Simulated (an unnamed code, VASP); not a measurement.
## NbC (Niobocarbide) in two plane-wave programs

Aim: how closely do two programs agree when they are given the same cell, functional and k mesh? The cell is taken from a series of runs on this material, whose earlier steps may have relaxed, scaled, displaced or heated it; both programs get it as it stands.

Calculated with the unnamed code; plane waves, with VASP 6.6.1 beside it; PBEsol.

## 1. The starting structure

The structure is cubic, space group Fm-3m (No. 225). The conventional cell has a = 4.479 Å, b = 4.479 Å, c = 4.479 Å, α = 90.00°, β = 90.00°, γ = 90.00°. C has 6 Nb at 2.24 Å nearest. Nearest to Nb lie 6 C at 2.24 Å. Farther neighbours are not listed.

## 2. VASP: zone-centre phonons, PBEsol, pair 1

Second derivatives magnify differences that forces hide, and they need a tight electronic threshold.

Lines of VASP's logs that name or quote its potential files are left out.

The input, INCAR:

```
SYSTEM = NbC
PREC = Accurate
ENCUT = 600
EDIFF = 1E-08
NELM = 120
ISMEAR = 1
SIGMA = 0.2
LREAL = .FALSE.
ALGO = Normal
GGA = PS
NBANDS = 14
LASPH = .TRUE.
LORBIT = 11
LWAVE = .FALSE.
LCHARG = .FALSE.
ISIF = 2
IBRION = 8
GGA_COMPAT = .FALSE.
KPAR = 2
```

The input, POSCAR:

```
NbC
1.0
    0.0000000000      2.2396166186      2.2396166186
    2.2396166186      0.0000000000      2.2396166186
    2.2396166186      2.2396166186      0.0000000000
C Nb
1 1
Direct
    0.5000000000      0.5000000000      0.5000000000
    0.0000000000      0.0000000000      0.0000000000
```

The input, KPOINTS:

```
Automatic mesh
0
Gamma
16 16 16
0 0 0
```

Potentials, in the order of the species: C and Nb_sv (PBE family, release 64).

Launch:

```
mpirun -np 2 vasp_std
```

Numbers of over 12 decimals in the logs are rounded to 6 here.

The program printed:

```text
[banner, memory and clock lines left out]
running    2 mpi-ranks, on    1 nodes
 distrk:  each k-point on    1 cores,    2 groups
 distr:  one band on    1 cores,    1 groups

 POSCAR found type information on POSCAR C Nb
 POSCAR found :  2 types and       2 ions
|                                                                             |
|               ----> ADVICE to this user running VASP <----                  |
|                                                                             |
|     You enforced a specific xc type in the INCAR file but a different       |
|     [... a line on the potential file left out ...]
|     I HOPE YOU KNOW WHAT YOU ARE DOING!                                     |
|                                                                             |

 LDA part: xc-table for (Slater+PW92), standard interpolation
 POSCAR, INCAR and KPOINTS ok, starting setup
 FFT: planning ... GRIDC
 FFT: planning ... GRID_SOFT
 FFT: planning ... GRID
 WAVECAR not read
 entering main loop
       N       E                     dE             d eps       ncg     rms          rms(c)
DAV:   1     0.154799375916E+03    0.15480E+03   -0.98198E+03  4060   0.136E+03
DAV:   2    -0.169295970419E+02   -0.17173E+03   -0.16266E+03  4690   0.450E+02
DAV:   3    -0.249103214705E+02   -0.79807E+01   -0.77135E+01  5756   0.837E+01
DAV:   4    -0.254355550136E+02   -0.52523E+00   -0.52432E+00  5880   0.211E+01
DAV:   5    -0.254523999426E+02   -0.16845E-01   -0.16835E-01  6026   0.293E+00    0.128E+01
DAV:   6    -0.219803206814E+02    0.34721E+01   -0.94083E+00  6242   0.324E+01    0.360E+00
DAV:   7    -0.218659563727E+02    0.11436E+00   -0.53992E-01  5268   0.818E+00    0.241E+00
DAV:   8    -0.218593716924E+02    0.65847E-02   -0.18313E-01  6070   0.416E+00    0.130E+00
DAV:   9    -0.218498199264E+02    0.95518E-02   -0.42998E-02  5326   0.192E+00    0.443E-01
DAV:  10    -0.218497851840E+02    0.34742E-04   -0.22979E-03  5120   0.515E-01    0.344E-02
DAV:  11    -0.218497720024E+02    0.13182E-04   -0.14367E-04  6320   0.107E-01    0.160E-02
DAV:  12    -0.218497717577E+02    0.24468E-06   -0.54069E-06  5330   0.261E-02    0.560E-03
DAV:  13    -0.218497714878E+02    0.26997E-06   -0.59266E-07  6364   0.936E-03    0.185E-03
DAV:  14    -0.218497715205E+02   -0.32745E-07   -0.10191E-07  6274   0.396E-03    0.804E-04
DAV:  15    -0.218497715295E+02   -0.89653E-08   -0.77242E-09  2954   0.140E-03
   1 F= -.21849772E+02 E0= -.21849729E+02  d E =-.128574E-03
 Linear response reoptimize wavefunctions to high precision
DAV:   1    -0.218497715287E+02    0.77489E-09   -0.18902E-09  4406   0.444E-04
DAV:   2    -0.218497715287E+02   -0.35470E-10   -0.33344E-10  2660   0.231E-04
 Linear response DOF=           2
 Linear response progress:
  Degree of freedom:   1/  2
       N       E                     dE             d eps       ncg     rms          rms(c)
RMM:   1    -0.124920330747E+00   -0.12492E+00   -0.26335E-02 23164   0.184E+00
RMM:   2    -0.117387613108E+00    0.75327E-02   -0.40404E-03 17067   0.551E-01    0.135E-01
RMM:   3    -0.117914851208E+00   -0.52724E-03   -0.16263E-03 19322   0.232E-01    0.643E-02
RMM:   4    -0.118787491520E+00   -0.87264E-03   -0.55678E-04 18486   0.141E-01    0.153E-02
RMM:   5    -0.118811189789E+00   -0.23698E-04   -0.14797E-04 21788   0.598E-02    0.494E-03
RMM:   6    -0.118837312237E+00   -0.26122E-04   -0.17673E-05 22736   0.193E-02    0.215E-03
RMM:   7    -0.118829780588E+00    0.75316E-05   -0.32004E-06 23793   0.790E-03    0.402E-04
RMM:   8    -0.118832688697E+00   -0.29081E-05   -0.57842E-07 24154   0.313E-03    0.207E-04
RMM:   9    -0.118832394702E+00    0.29400E-06   -0.12758E-07 24437   0.132E-03    0.504E-05
RMM:  10    -0.118832157901E+00    0.23680E-06   -0.34167E-08 23591   0.568E-04    0.285E-05
RMM:  11    -0.118832287405E+00   -0.12950E-06   -0.19361E-08 24591   0.248E-04    0.162E-05
RMM:  12    -0.118832237491E+00    0.49914E-07   -0.14223E-08 23253   0.122E-04    0.497E-06
RMM:  13    -0.118832245090E+00   -0.75991E-08   -0.13908E-08 24036   0.682E-05    0.319E-06
 first order change of Fermi-energy   0.14162E-03
 force on displaced ion       1 direction 1 : -10.741   0.000   0.000
 Linear response progress:
  Degree of freedom:   2/  2
       N       E                     dE             d eps       ncg     rms          rms(c)
RMM:   1    -0.549122474754E+00   -0.54912E+00    0.51043E+00 10891   0.316E+01
RMM:   2    -0.460535841628E+00    0.88587E-01   -0.44707E-01 14865   0.556E+00    0.191E-01
RMM:   3    -0.460052092429E+00    0.48375E-03   -0.30949E-02 19337   0.148E+00    0.100E-01
RMM:   4    -0.459940999002E+00    0.11109E-03   -0.75837E-03 24176   0.508E-01    0.283E-02
RMM:   5    -0.460139038168E+00   -0.19804E-03   -0.10596E-03 24345   0.196E-01    0.197E-02
RMM:   6    -0.460055956346E+00    0.83082E-04   -0.37399E-04 23978   0.100E-01    0.474E-03
RMM:   7    -0.459962755071E+00    0.93201E-04   -0.17144E-04 24955   0.537E-02    0.435E-03
RMM:   8    -0.459957694592E+00    0.50605E-05   -0.93793E-05 24991   0.311E-02    0.136E-03
RMM:   9    -0.459963538955E+00   -0.58444E-05   -0.49226E-05 25455   0.186E-02    0.255E-04
RMM:  10    -0.459972197078E+00   -0.86581E-05   -0.28296E-05 24620   0.124E-02    0.561E-04
RMM:  11    -0.459972575338E+00   -0.37826E-06   -0.15111E-05 25789   0.853E-03    0.358E-04
RMM:  12    -0.459963631546E+00    0.89438E-05    0.50658E-07 22604   0.665E-03    0.610E-04
RMM:  13    -0.459974628465E+00   -0.10997E-04    0.54713E-06 21248   0.534E-03    0.370E-04
RMM:  14    -0.459980930817E+00   -0.63024E-05    0.43090E-07 24564   0.389E-03    0.131E-04
[...]
RMM:  41    -0.459991647073E+00   -0.57518E-07    0.79029E-07 23077   0.865E-05    0.405E-06
RMM:  42    -0.459991681608E+00   -0.34535E-07    0.63637E-07 23619   0.806E-05    0.413E-06
RMM:  43    -0.459991701952E+00   -0.20344E-07    0.51717E-07 23125   0.753E-05    0.450E-06
RMM:  44    -0.459991679363E+00    0.22589E-07    0.60827E-07 20680   0.707E-05    0.603E-06
RMM:  45    -0.459991702827E+00   -0.23464E-07    0.27765E-07 20870   0.668E-05    0.724E-06
RMM:  46    -0.459991641451E+00    0.61376E-07    0.89883E-07 16407   0.630E-05    0.781E-06
RMM:  47    -0.459991710216E+00   -0.68765E-07    0.37462E-07 20674   0.604E-05    0.758E-06
RMM:  48    -0.459991685992E+00    0.24224E-07    0.80997E-07 24461   0.583E-05    0.704E-06
 first order change of Fermi-energy   0.21801E-03
 force on displaced ion       2 direction 1 : -10.742   0.000   0.000
 Linear response finished
```

OUTCAR, selected parts (step 2):

```text
ion  position               nearest neighbor table
   1  0.500  0.500  0.500-   2 2.24   2 2.24   2 2.24   2 2.24   2 2.24   2 2.24
   2  0.000  0.000  0.000-   1 2.24   1 2.24   1 2.24   1 2.24   1 2.24   1 2.24

  LATTYP: Found a face centered cubic cell.
 ALAT       =     4.4792332372

 Subroutine GETGRP returns: Found 48 space group operations
 (whereof 48 operations were pure point group operations)

The static configuration has the point symmetry O_h .

 Found    145 irreducible k-points:

   k-points           NKPTS =    145   k-points in BZ     NKDIM =    145   number of bands    NBANDS=     14

   dimension x,y,z NGX =    28 NGY =   28 NGZ =   28
   dimension x,y,z NGXF=    56 NGYF=   56 NGZF=   56

   ENCUT  =  600.0 eV  44.10 Ry    6.64 a.u.   6.33  6.33  6.33*2*pi/ulx,y,z

   NELECT =      17.0000    total number of electrons

 k-points in reciprocal lattice and weights: Automatic mesh
   0.00000000  0.00000000  0.00000000       0.000
   0.06250000  0.00000000  0.00000000       0.002
   0.12500000  0.00000000  0.00000000       0.002
   0.18750000  0.00000000  0.00000000       0.002
   0.25000000  0.00000000  0.00000000       0.002
   0.31250000  0.00000000  0.00000000       0.002
   0.37500000  0.00000000  0.00000000       0.002
   0.43750000  0.00000000  0.00000000       0.002
   0.50000000  0.00000000  0.00000000       0.001
[...]
-0.31250000  0.50000000  0.18750000       0.003
  -0.25000000  0.50000000  0.25000000       0.001

 average (electrostatic) potential at core
       1 -42.6480       2 -76.8213

  Total       -0.9155554     -0.9155554     -0.9155554     -0.0000000      0.0000000      0.0000000
  in kB      -65.2896210    -65.2896210    -65.2896210     -0.0000000      0.0000000      0.0000000
  external PRESSURE =     -65.2896210 kB  Pullay stress =       0.0000000 kB

  energy-cutoff  :      600.00
  volume of cell :       22.47
      direct lattice vectors                 reciprocal lattice vectors
     0.000000000  2.239616619  2.239616619    -0.223252496  0.223252496  0.223252496
     2.239616619  0.000000000  2.239616619     0.223252496 -0.223252496  0.223252496
     2.239616619  2.239616619  0.000000000     0.223252496  0.223252496 -0.223252496

 POSITION                                       TOTAL-FORCE (eV/Angst)
 -----------------------------------------------------------------------------------
      2.23962      2.23962      2.23962         0.000000     -0.000000      0.000000
      0.00000      0.00000      0.00000         0.000000      0.000000      0.000000
 -----------------------------------------------------------------------------------
    total drift:                               -0.000000      0.000000      0.000000

 Eigenvectors and eigenvalues of the dynamical matrix
 ----------------------------------------------------

   1 f  =   15.710281 THz    98.710605 2PiTHz  524.038555 cm-1    64.972471 meV
             X         Y         Z           dx          dy          dz
      2.239617  2.239617  2.239617     0.000000    0.941016    0.000000
      0.000000  0.000000  0.000000     0.000000   -0.338363    0.000000

   2 f  =   15.710281 THz    98.710605 2PiTHz  524.038555 cm-1    64.972471 meV
             X         Y         Z           dx          dy          dz
      2.239617  2.239617  2.239617     0.941016    0.000000    0.000000
      0.000000  0.000000  0.000000    -0.338363    0.000000    0.000000

   3 f  =   15.710281 THz    98.710605 2PiTHz  524.038555 cm-1    64.972471 meV
             X         Y         Z           dx          dy          dz
      2.239617  2.239617  2.239617     0.000000    0.000000    0.941016
      0.000000  0.000000  0.000000     0.000000    0.000000   -0.338363

   4 f/i=    0.000312 THz     0.001960 2PiTHz    0.010403 cm-1     0.001290 meV
             X         Y         Z           dx          dy          dz
      2.239617  2.239617  2.239617    -0.338363    0.000000    0.000000
      0.000000  0.000000  0.000000    -0.941016    0.000000    0.000000

   5 f/i=    0.000312 THz     0.001960 2PiTHz    0.010403 cm-1     0.001290 meV
             X         Y         Z           dx          dy          dz
      2.239617  2.239617  2.239617     0.000000   -0.338363    0.000000
      0.000000  0.000000  0.000000     0.000000   -0.941016    0.000000

   6 f/i=    0.000312 THz     0.001960 2PiTHz    0.010403 cm-1     0.001290 meV
             X         Y         Z           dx          dy          dz
      2.239617  2.239617  2.239617     0.000000    0.000000   -0.338363
      0.000000  0.000000  0.000000     0.000000    0.000000   -0.941016

 ELASTIC MODULI CONTR FROM IONIC RELAXATION (kBar)
 Direction    XX          YY          ZZ          XY          YZ          ZX
 --------------------------------------------------------------------------------
 XX           0.0000      0.0000      0.0000      0.0000      0.0000      0.0000
 YY           0.0000      0.0000      0.0000      0.0000      0.0000      0.0000
 ZZ           0.0000      0.0000      0.0000      0.0000      0.0000      0.0000
 XY           0.0000      0.0000      0.0000      0.0000      0.0000      0.0000
 YZ           0.0000      0.0000      0.0000      0.0000      0.0000      0.0000
 ZX           0.0000      0.0000      0.0000      0.0000      0.0000      0.0000
 --------------------------------------------------------------------------------
```

## 3. The unnamed code: zone-centre phonons, PBEsol, pair 1

The unnamed code runs on its PAW soft_1 files.

The same cell, functional, mesh and smearing now go to the unnamed code, which takes its cutoff from its data sets.

The input, input.yaml:

```yaml
crystal:
  lattice:
    - [0.0, 2.2396166186, 2.2396166186]
    - [2.2396166186, 0.0, 2.2396166186]
    - [2.2396166186, 2.2396166186, 0.0]
  atoms:
    - { symbol: C, position: [0.5, 0.5, 0.5] }
    - { symbol: Nb, position: [0.0, 0.0, 0.0] }
kpoints:
  mp_grid: { grid: [16, 16, 16] }
hamiltonian:
  xc: pbesol
  pseudopotentials: { kind: paw, paw: { folder: soft_1 }, xc_functional: pbe }
scf:
  occupations: { method: methfessel_paxton, width: 0.2 }
output:
  eigenvalues: true
phonons:
  method: dfpt
```

Launch:

```
dft run input.yaml --threads 4 --pin off --max-ram 10240MiB --backend cpu --events-out ev --progress --plain --runs-dir out
```

The program printed:

```text
Engine: dft, x86_64-unknown-linux-gnu
Pseudopotentials: kind: paw
Pseudopotential: C, paw, valence charge 4, recommended cutoff 420 eV (normal), soft_1/C.paw
Pseudopotential: Nb, paw, valence charge 13, recommended cutoff 420 eV (normal), soft_1/Nb.paw
Functional definition: PBEsol
  exchange = pbesol_x
  correlation = pbesol_c
Crystal: 2 atoms, lattice volume = 22.467 Å³
Basis set: ecut = 420 eV, 459 PW (Γ), exchange–correlation on 48×48×48 points (8 copies of the dense FFT grid, shifted against one another)
Bands: 13, of which v1, the nominal top of the filled ones, is band 9 counted from 1 (8 counted from 0)
Symmetry: 48 space group operations
k-points: 349 of 4096 (irreducible under 8 space group operations, time reversal used)
Non-local potential: C, projectors of the file, l = 0: 2, l = 1: 2, l = 2: 1
Non-local potential: Nb, projectors of the file, l = 0: 3, l = 1: 2, l = 2: 2, l = 3: 1
PAW form: soft (Blöchl's): semilocal exchange-correlation on the pseudo side does not see the compensation charge
PAW frozen core: C, regenerated for the run's functional, and the local potential with it (the file was generated under x = pbe(κ = 0.804, μ = 0.219515), c = pbe(β = 0.066725))
PAW frozen core: Nb, regenerated for the run's functional, and the local potential with it (the file was generated under x = pbe(κ = 0.804, μ = 0.219515), c = pbe(β = 0.066725))
PAW one-centre angular grid: C, 110 points (default); XC on 64 Gauss nodes
PAW one-centre angular grid: Nb, 590 points (default); XC on 64 Gauss nodes
Initial density: superposition of atomic densities (chi_scale 0.1, normalization cell, long waves kept (reshape's long-wave potential 0.00 eV rms))
Initial wavefunctions: pseudopotential atomic-orbital guess
Functional: x = pbesol(κ = 0.804, μ = 0.123457), c = pbesol(β = 0.046)
SCF iter   1: F=—  HF=-4745.548652 eV  |F-HF|=—  |Δ(HF+E_count)|=         —  Δρ=1.58e-1  dr2=8.35e0  ethr=3.10e-3  ⟨swp⟩=5.0  Hψ=48663  notcnv=0
automatic band count: the SCF goes on with 17 bands, as 13 were too few: they end inside the smearing window of the response
preconditioner: auto → none  [metal: Δε(μ)=0.005 eV  Ē_g=14.792 eV  σ=0.200 eV  W_gap=0.02  n_scr=8 (ndim 8)  ℏωp=23.5 eV  f_vac=0.000  D(μ)=0.70/eV (n_scr^D=0)  sad-step TF]
SCF iter   2: F=—  HF=-4744.595100 eV  |F-HF|=—  |Δ(HF+E_count)|=   9.54e-1  S|Δr|=    0.00e0  Δρ=1.19e-1  dr2=4.74e0  ethr=3.10e-3  ⟨swp⟩=2.0  Hψ=10493  notcnv=0  defer=1077
SCF iter   3: F=—  HF=-4743.495407 eV  |F-HF|=—  |Δ(HF+E_count)|=    1.10e0  S|Δr|=    0.00e0  Δρ=3.42e-2  dr2=3.84e-1  ethr=3.10e-3  ⟨swp⟩=3.1  Hψ=9433  notcnv=0  defer=1077
SCF iter   4: F=—  HF=-4743.408138 eV  |F-HF|=—  |Δ(HF+E_count)|=   8.73e-2  S|Δr|=    0.00e0  Δρ=1.29e-3  dr2=2.53e-4  ethr=2.26e-3  ⟨swp⟩=2.0  Hψ=10143  notcnv=0  defer=1109
SCF iter   5: F=—  HF=-4743.408178 eV  |F-HF|=—  |Δ(HF+E_count)|=   3.98e-5  S|Δr|=    0.00e0  Δρ=4.65e-4  dr2=6.47e-5  ethr=1.49e-6  ⟨swp⟩=2.0  Hψ=7533  notcnv=0  defer=1109
SCF iter   6: F=—  HF=-4743.408158 eV  |F-HF|=—  |Δ(HF+E_count)|=   2.02e-5  S|Δr|=    0.00e0  Δρ=8.07e-5  dr2=2.09e-6  ethr=3.81e-7  ⟨swp⟩=2.5  Hψ=7789  notcnv=0  defer=1109
SCF iter   7: F=—  HF=-4743.408158 eV  |F-HF|=—  |Δ(HF+E_count)|=   3.76e-7  S|Δr|=    0.00e0  Δρ=1.40e-5  dr2=6.33e-8  ethr=1.23e-8  ⟨swp⟩=1.9  Hψ=5861  notcnv=0  defer=1109
SCF iter   8: F=—  HF=-4743.408158 eV  |F-HF|=—  |Δ(HF+E_count)|=   1.45e-8  S|Δr|=    0.00e0  Δρ=7.18e-7  dr2=1.18e-10  ethr=3.73e-10  ⟨swp⟩=2.3  Hψ=7101  notcnv=0  defer=1109
SCF iter   9: F=-4743.408158 eV  HF=-4743.408158 eV  |F-HF|=0.00e0  |Δ(HF+E_count)|=  1.64e-11  S|Δr|=    0.00e0  Δρ=3.32e-8  dr2=5.03e-14  ethr=1.00e-12  ⟨swp⟩=10.6  Hψ=29957  notcnv=0
SCF 1 converged in 9 iterations: F = -4743.408158 eV  dr2 = 5.03e-14
  greatest PAW one-centre occupation: 0.998 electrons in one spin orbital (limit 2), on the Nb atom at site 1 (counted from 0), in its partial waves of l = 0
DFPT response loops at Γ: preconditioner auto → Kerker (q_TF=auto, 2.604 Å⁻¹) (partly filled bands, converged f_vac=0.000); β = 1.00, the filter's whole step (`scf.mixing.beta` (0.50) is not read by the response loops under this deck's `scf.mixing.preconditioner`; to damp them name `kerker` or `kerker_dos`, under which they read `scf.mixing.beta`, and type it under 1.00, their step now; both keys bind the ground state too); Broyden in place of MSR1
SCF converged after 9 iterations
Stability not checked: this state was not tested for a lower state beside it, because cold or Methfessel-Paxton smearing, or corrected tetrahedra, fill the levels in a way that the test cannot read (fill_not_monotonic; see scf.lower_state_search)
Free energy (F): -4743.408158 eV
Harris-Foulkes:  -4743.408158 eV  (|F-HF|=0.00e0)
Internal energy: -4743.408032 eV  (E = F + TS)
E sigma→0 (E₀):  -4743.408126 eV
Entropy (-TS):   -0.000126 eV (-0.063 meV/atom)
Fermi energy:    18.540928 eV
Step filling:    the computed levels leave a gap of 0.0000 eV = 0.0 smearing widths at the electron count; against every level under it full and every level over it empty, smearing changes F+E_penalty+E_count by +0.083 meV and its σ→0 estimate by +0.115 meV
--- Per-component energies (eV) ---
  E_band       = -36.061211
  E_kinetic    = 459.287583
  E_local      = -653.389801  (includes V_loc(G=0)·N_el)
  E_nonlocal   = 117.246772
  E_hartree    = 212.691064
  E_xc         = -212.636179
  E_vxc        = -259.611030  (∫ρ·V_xc dr)
  E_paw        = -3121.272039  (= ΣΔE_a)
  E_vpaw       = -124.976910  (= ΣTr[D̂ρ^β])
  E_aug_tail   = 0.000047  (compensation charges beyond the density's cutoff)
  E_ewald      = -1545.545288
  E_core_change = 0.209810  (= ΣΔE_core)
  E_smearing   = -0.000126  (= −TS)
  E_closure    = 0.000000  (closes the sum)
  Σ components = -4743.408158   (vs F -4743.408158, Δ=0.00e0)
--- Band table (eV; the first three rows and the last of 349) ---
  k-point 0: bands = [... 5 lower, 17.2352, 17.2352, 17.2352, 18.3615, 18.3615, 18.3615, 18.8999, 18.8999, ... 4 higher]
  k-point 1: bands = [... 5 lower, 16.7817, 17.0760, 17.0760, 17.7632, 17.7632, 18.6188, 19.8529, 19.8529, ... 4 higher]
  k-point 2: bands = [... 5 lower, 15.9025, 16.3010, 16.3010, 17.8288, 17.8288, 18.9848, 21.1374, 21.1374, ... 4 higher]
  k-point 348: bands = [... 5 lower, 13.9416, 14.1772, 14.1772, 20.0862, 20.0862, 21.7809, 23.7066, 23.9308, ... 4 higher]
--- Phonons (Γ-DFPT): 2 representative perturbations + reference, on 349 of 4096 k-points (Σ response iterations 6) ---
  k mesh reduced under 8 symmetry operations, with k and −k counted as one. Each operation leaves every solved perturbation unchanged. A smaller set is not used because it would not reduce the number of displacements times k-points to solve
  ASR residual: 1.432e-5 → 0.000e0 eV/Å²; symmetrization residual: 3.441e-7 eV/Å²
  ASR residual per site (eV/Å²): 4.03e-6 1.43e-5
  Γ frequencies (cm⁻¹): 0.00 0.00 0.00 523.96 523.96 523.96
  non-analytic LO–TO correction: not included (Born effective charges unavailable; polar crystals: no LO–TO splitting at Γ)
```

Wall time 7.7 s (4 threads of AMD EPYC 7B13 (Zen 3), shared host); peak memory 0.67 GiB.

## 4. Differences

Known differences besides the potentials themselves: the cutoff is 420 eV in the unnamed code and 600 eV in VASP; the unnamed code makes its cores anew for this functional, VASP keeps those of its PBE data sets. Total energies have different zeros and are not compared.

Compared:

```tsv
quantity	unnamed code	VASP	difference
optical mode 1 to 3 (cm⁻¹)	524.0	524.0	-0.01 %
```

Modes are paired by rising frequency, not by their patterns, so a pair may set unlike modes beside each other; they are those without the splitting of longitudinal modes.

[end of part 1 of 2]

[Lines on the potential files, build, host, timing and source positions are cut from VASP's logs without a mark.]

[Logs are printed without paths, hosts, clocks, repeated set-up lines and the standing remarks that a program may print on its own settings, such as how far it seeks lower states.]

[Hosts, paths, dates, database ids (printed as entryN), source tags and the programs' standing remarks are cut or masked in the printed files.]

[VASP runs that did not converge can be left out without a line of their own.]
